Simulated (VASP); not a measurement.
# RbLuS2 (R-3m) in VASP: notebook

The runs below take RbLuS2 through single point, with PBEsol.

Everything below comes from runs of VASP 6.6.1. Logs are shortened: lines on timing, memory, paths and dates and some standing lists are left out, and cuts for length are marked.

**1. The cell of the first run**

It takes space group R-3m (No. 166, trigonal). Conventional cell: a = 3.782 Å, b = 3.782 Å, c = 21.874 Å, α = 90.00°, β = 90.00°, γ = 120.00°. Rb (site symmetry -3m) has 6 S at 3.10 Å and 6 Rb at 3.78 Å and 6 Lu at 4.25 Å within 4.3 Å. Within 3.5 Å of Lu (site symmetry -3m) lie 6 S at 2.62 Å. S (site symmetry 3m) has 3 Lu at 2.62 Å and 3 Rb at 3.10 Å and 9 S at 3.63 to 3.78 Å within 3.8 Å.

**2. Single point, PBEsol**

The input, INCAR:

```
PREC = Accurate
ENCUT = 520
EDIFF = 1E-7
ISMEAR = 0
SIGMA = 0.01
LREAL = F
LASPH = T
NELM = 80
ALGO = Normal
ISIF = 2
LWAVE = F
LCHARG = F
GGA = PS
NBANDS = 31
```

The input, KPOINTS:

```
Automatic mesh
0
Gamma
  6 6 6
```

The input, POSCAR:

```
RbLuS2
1.0
    1.8910541105      1.0918005997      7.2912555696
   -1.8910541105      1.0918005997      7.2912555696
    0.0000000000     -2.1836011995      7.2912555696
Rb Lu S
1 1 2
Direct
    0.0000000000      0.0000000000      0.0000000000
    0.5000000000      0.5000000000      0.5000000000
    0.2328540406      0.2328540406      0.2328540406
    0.7671459594      0.7671459594      0.7671459594
```

Potentials or basis: VASP PAW PBE potentials, release 64 (Rb_sv, Lu, S).

Run with:

```
$ cat potpaw_PBE.64/Rb_sv/POTCAR potpaw_PBE.64/Lu/POTCAR potpaw_PBE.64/S/POTCAR > POTCAR
$ mpirun -np 1 vasp_std > vasp.out
```

OUTCAR:

```text
PREC = Accurate
   ENCUT = 520
   EDIFF = 1E-7
   ISMEAR = 0
   LREAL = F
   LASPH = T
   NELM = 80
   ISIF = 2
   GGA = PS

 ion  position               nearest neighbor table
   1  0.000  0.000  0.000-   4 3.10   3 3.10   4 3.10   4 3.10   3 3.10   3 3.10   2 4.25   2 4.25
                             2 4.25   2 4.25   2 4.25   2 4.25
   2  0.500  0.500  0.500-   3 2.62   4 2.62   3 2.62   3 2.62   4 2.62   4 2.62   1 4.25   1 4.25
                             1 4.25   1 4.25   1 4.25   1 4.25
   3  0.233  0.233  0.233-   2 2.62   2 2.62   2 2.62   1 3.10   1 3.10   1 3.10
   4  0.767  0.767  0.767-   2 2.62   2 2.62   2 2.62   1 3.10   1 3.10   1 3.10

  LATTYP: Found a trigonal (rhomboedric) cell.
 ALAT       =     7.6112102835
 COS(alpha) =     0.8765388080

  Lattice vectors:

 A1 = (   1.8910541105,   1.0918005997,   7.2912555696)
 A2 = (  -1.8910541105,   1.0918005997,   7.2912555696)
 A3 = (   0.0000000000,  -2.1836011995,   7.2912555696)

Analysis of symmetry for initial positions (statically):
=====================================================================
 Subroutine PRICEL returns:
 Original cell was already a primitive cell.

 Routine SETGRP: Setting up the symmetry group for a
 trigonal (rhombohedral) supercell.

 Subroutine GETGRP returns: Found 12 space group operations
 (whereof 12 operations were pure point group operations)
 out of a pool of 12 trial point group operations.

The static configuration has the point symmetry D_3d.

Analysis of symmetry for dynamics (positions and initial velocities):
=====================================================================
 Subroutine PRICEL returns:
 Original cell was already a primitive cell.

 Routine SETGRP: Setting up the symmetry group for a
 trigonal (rhombohedral) supercell.

 Subroutine GETGRP returns: Found 12 space group operations
 (whereof 12 operations were pure point group operations)
 out of a pool of 12 trial point group operations.

The dynamic configuration has the point symmetry D_3d.

 Subroutine INISYM returns: Found 12 space group operations
 (whereof 12 operations are pure point group operations),
 and found     1 'primitive' translations

----------------------------------------------------------------------------------------

                                     Primitive cell

  volume of cell :      90.3235

  direct lattice vectors                    reciprocal lattice vectors
     1.891054111  1.091800600  7.291255570     0.264402799  0.152653027  0.045716863
    -1.891054111  1.091800600  7.291255570    -0.264402799  0.152653027  0.045716863
     0.000000000 -2.183601199  7.291255570     0.000000000 -0.305306054  0.045716863

  length of vectors
     7.611210283  7.611210283  7.611210284     0.308709926  0.308709926  0.308709926

  position of ions in fractional coordinates (direct lattice)
     0.000000000  0.000000000  0.000000000
     0.500000000  0.500000000  0.500000000
     0.232854041  0.232854041  0.232854041
     0.767145959  0.767145959  0.767145959

  ion indices of the primitive-cell ions
   primitive index   ion index
                 1           1
                 2           2
                 3           3
                 4           4

----------------------------------------------------------------------------------------

 KPOINTS: Automatic mesh

Automatic generation of k-mesh.
 Grid dimensions read from file:
 generate k-points for:    6    6    6

 Generating k-lattice:

  Cartesian coordinates                     Fractional coordinates (reciprocal lattice)
     0.044067133  0.025442171  0.007619477     0.166666667  0.000000000  0.000000000
    -0.044067133  0.025442171  0.007619477     0.000000000  0.166666667  0.000000000
     0.000000000 -0.050884342  0.007619477     0.000000000  0.000000000  0.166666667

  Length of vectors
     0.051451654  0.051451654  0.051451654

  Shift w.r.t. Gamma in fractional coordinates (k-lattice)
     0.000000000  0.000000000  0.000000000

 Subroutine IBZKPT returns following result:
 ===========================================

 Found     32 irreducible k-points:

 Following reciprocal coordinates:
            Coordinates               Weight
  0.000000  0.000000  0.000000      1.000000
  0.166667  0.000000  0.000000      6.000000
  0.333333  0.000000  0.000000      6.000000
  0.500000  0.000000  0.000000      3.000000
  0.166667  0.166667  0.000000      6.000000
  0.333333  0.166667  0.000000     12.000000
[... 16 lines left out ...]
  0.500000  0.500000  0.166667      6.000000
 -0.333333  0.500000  0.166667     12.000000
 [... further k-points ...]
   k-points           NKPTS =     32   k-points in BZ     NKDIM =     32   number of bands    NBANDS=     31
   number of dos      NEDOS =    301   number of ions     NIONS =      4
   total plane-waves  NPLWV = 216000
   dimension x,y,z NGX =    60 NGY =   60 NGZ =   60
   dimension x,y,z NGXF=   120 NGYF=  120 NGZF=  120
   ions per type =               1   1   2
   NGX,Y,Z   is equivalent  to a cutoff of  13.11, 13.11, 13.11 a.u.
   NGXF,Y,Z  is equivalent  to a cutoff of  26.21, 26.21, 26.21 a.u.
 SYSTEM =  unknown system
   PREC   = accura    normal or accurate (medium, high low for compatibility)
   ISTART =      0    job   : 0-new  1-cont  2-samecut
   ICHARG =      2    charge: 1-file 2-atom 10-const
   ISPIN  =      1    spin polarized calculation?
   LNONCOLLINEAR =      F non collinear calculations
   LSORBIT =      F    spin-orbit coupling
   LASPH  =      T    aspherical Exc in radial PAW
   ENCUT  =  520.0 eV  38.22 Ry    6.18 a.u.  14.15 14.15 14.15*2*pi/ulx,y,z
   NELM   =     80;   NELMIN=  2; NELMDL= -5     # of ELM steps
   EDIFF  = 0.1E-06   stopping-criterion for ELM
   LREAL  =      F    real-space projection
   EDIFFG = 0.1E-05   stopping-criterion for IOM
   NSW    =      0    number of steps for IOM
   IBRION =     -1    ionic relax: 0-MD 1-quasi-New 2-CG
   NFREE  =      0    steps in history (QN), initial steepest desc. (CG)
   ISIF   =      2    stress and relaxation
   ISYM   =      2    0-nonsym 1-usesym 2-fastsym
   POTIM  = 0.5000    time-step for ionic-motion
   TEBEG  =    0.0;   TEEND  =   0.0 temperature during run
   PSTRESS=    0.0 pullay stress
   NELECT =      46.0000    total number of electrons
   NUPDOWN=      -1.0000    fix difference up-down
   EMIN   =  10.00;   EMAX   =-10.00  energy-range for DOS
   EFERMI =   0.00;   METHOD = LEGACY
   ISMEAR =     0;   SIGMA  =   0.01  broadening in eV -4-tet -1-fermi 0-gaus
   EFERMI_NEDOS =   21; number of points for ismear=-14 and -15
   IALGO  =     38    algorithm
   IMIX   =      4    mixing-type and parameters
     AMIX     =   0.40;   BMIX     =  1.00
     AMIX_MAG =   1.60;   BMIX_MAG =  1.00
  volume/ion in A,a.u.               =      22.58       152.38
  Fermi-wavevector in a.u.,A,eV,Ry     =   1.307356  2.470544 23.254797  1.709179
  Thomas-Fermi vector in A             =   2.438096
   LORBIT       =      0    0 simple, 1 ext, 2 COOP (PROOUT), +10 PAW based schemes
   GGA     = PS    functional components
   LHFCALC =     F    Hartree Fock is set to
   AEXX    =    0.0000 exact exchange contribution
   IVDW    =     0    specifies the selected vdW correction
   LEPSILON=     F    determine dielectric tensor
   LRPA    =     F    only Hartree local field effects (RPA)
 non-spin polarized calculation
 Gauss-broadening in eV      SIGMA  =   0.01
  energy-cutoff  :      520.00
  volume of cell :       90.32
 maximum number of plane-waves:      2446
 NGX is ok and might be reduce to    60
   NGX = 29   NGY = 29   NGZ = 29

 number of electron      46.0000005 magnetization

 Free energy of the ion-electron system (eV)
  ---------------------------------------------------
  ext. energy  EPLUGINS =         0.00000000
  ---------------------------------------------------
  free energy    TOTEN  =       -21.89388920 eV

  energy without entropy =      -21.89388920  energy(sigma->0) =      -21.89388920

 E-fermi :   2.8217     XC(G=0): -10.1452

 val. band max:        2.7595741332   @ k =   0.0000   0.0000   0.0000
 cond. band min:       4.4305778255   @ k =   0.5000   0.5000   0.0000
 fundamental gap:      1.6710036923
 Fermi energy:         2.8216825940

 k-point     1 :       0.0000    0.0000    0.0000
  band No.  band energies     occupation
      1     -51.9921      2.00000
      2     -23.1305      2.00000
      3     -22.7907      2.00000
      4     -22.6478      2.00000
      5     -22.6478      2.00000
      6      -9.5238      2.00000
[... 23 lines left out ...]
     30       8.3577      0.00000
     31       9.3851      0.00000

 k-point     2 :       0.1667    0.0000    0.0000
  band No.  band energies     occupation
      1     -51.9905      2.00000
      2     -23.1019      2.00000
      3     -22.7781      2.00000
      4     -22.7045      2.00000
      5     -22.6599      2.00000
      6      -9.3355      2.00000
[... 23 lines left out ...]
     30       8.9327      0.00000
     31      10.2842      0.00000

 k-point     3 :       0.3333    0.0000    0.0000
  band No.  band energies     occupation
      1     -51.9873      2.00000
      2     -23.0440      2.00000
      3     -22.8160      2.00000
      4     -22.7515      2.00000
      5     -22.6840      2.00000
      6      -9.0660      2.00000
[... 23 lines left out ...]
     30       9.5134      0.00000
     31      10.1892      0.00000

 k-point     4 :       0.5000    0.0000    0.0000
  band No.  band energies     occupation
      1     -51.9857      2.00000
      2     -23.0149      2.00000
      3     -22.8692      2.00000
      4     -22.7389      2.00000
      5     -22.6960      2.00000
      6      -9.1172      2.00000
[... 635 lines left out ...]
     30      10.1097      0.00000
     31      10.1336      0.00000

 k-point    23 :       0.5000    0.5000    0.1667
  band No.  band energies     occupation
      1     -51.9873      2.00000
      2     -23.0439      2.00000
      3     -22.8168      2.00000
      4     -22.7507      2.00000
      5     -22.6840      2.00000
      6      -9.0538      2.00000
[... 23 lines left out ...]
     30       9.8051      0.00000
     31       9.9340      0.00000

 k-point    24 :      -0.3333    0.5000    0.1667
  band No.  band energies     occupation
      1     -51.9857      2.00000
      2     -23.0134      2.00000
      3     -22.8416      2.00000
      4     -22.7403      2.00000
      5     -22.7251      2.00000
      6      -8.8456      2.00000
[... 23 lines left out ...]
     30       9.9390      0.00000
     31      10.1971      0.00000

 [... further k-points ...]

------------------------ aborting loop because EDIFF is reached ----------------------------------------

  FORCE on cell =-STRESS in cart. coord.  units (eV):
  Direction    XX          YY          ZZ          XY          YZ          ZX
  --------------------------------------------------------------------------------------
  -------------------------------------------------------------------------------------
  Total        4.0977414      4.0977414      4.1114753      0.0000000     -0.0000000      0.0000000
  in kB       72.6865864     72.6865864     72.9302016      0.0000000     -0.0000000      0.0000000
  external PRESSURE =      72.7677915 kB  Pullay stress =       0.0000000 kB

 VOLUME and BASIS-vectors are now :
 -----------------------------------------------------------------------------
  energy-cutoff  :      520.00
  volume of cell :       90.32
      direct lattice vectors                 reciprocal lattice vectors
     1.891054111  1.091800600  7.291255570     0.264402799  0.152653027  0.045716863
    -1.891054111  1.091800600  7.291255570    -0.264402799  0.152653027  0.045716863
     0.000000000 -2.183601199  7.291255570     0.000000000 -0.305306054  0.045716863

 POSITION                                       TOTAL-FORCE (eV/Angst)
 -----------------------------------------------------------------------------------
      0.00000      0.00000      0.00000         0.000000     -0.000000     -0.000000
      0.00000     -0.00000     10.93688        -0.000000     -0.000000     -0.000000
      0.00000     -0.00000      5.09339         0.000000     -0.000000      0.024171
      0.00000     -0.00000     16.78037         0.000000      0.000000     -0.024171
 -----------------------------------------------------------------------------------
    total drift:                               -0.000000     -0.000000      0.000000

  FREE ENERGIE OF THE ION-ELECTRON SYSTEM (eV)
  ---------------------------------------------------
  free  energy   TOTEN  =       -21.8938892032 eV

  energy  without entropy=      -21.8938892032  energy(sigma->0) =      -21.89388920
```

It took 4.1 min on 1 thread of AMD EPYC 9R45 (Zen 5), shared host; peak memory 0.46 GiB.

Results:

| Property | Result |
| --- | --- |
| Free energy | -21.8939 eV |
| Pressure | 7.3 GPa |
| Largest force | 0.024 eV/Å |
| Band gap on the k mesh | 1.67 eV (least direct gap 2.51 eV) |

Forces in eV/Å, atoms in the order of the input:
```
Rb   0.000  0.000  0.000
Lu   0.000  0.000  0.000
S    0.000  0.000  0.024
S    0.000  0.000 -0.024
```

Levels at points of the mesh, in eV from the valence-band top:
| k point | band 21 | band 22 | band 23 | band 24 | band 25 | band 26 |
| --- | --- | --- | --- | --- | --- | --- |
| (0.00, 0.00, 0.00) | -0.34 | 0.00 | 0.00 | 3.04 | 3.56 | 3.56 |
| (0.50, 0.00, 0.00) | -1.73 | -1.61 | -1.06 | 2.30 | 3.91 | 5.73 |
| (0.50, 0.50, 0.00) | -1.94 | -0.96 | -0.84 | 1.67 | 4.95 | 5.77 |
| (0.50, 0.50, 0.50) | -1.36 | -0.17 | -0.17 | 3.66 | 3.66 | 3.74 |

Caveat: the cell stands under pressure; the PAW data sets were made with another functional, which shifts forces and pressure a little; spin-orbit coupling is left out, which moves the levels of the heavy elements.

(Part 1 of 3 ends here.)
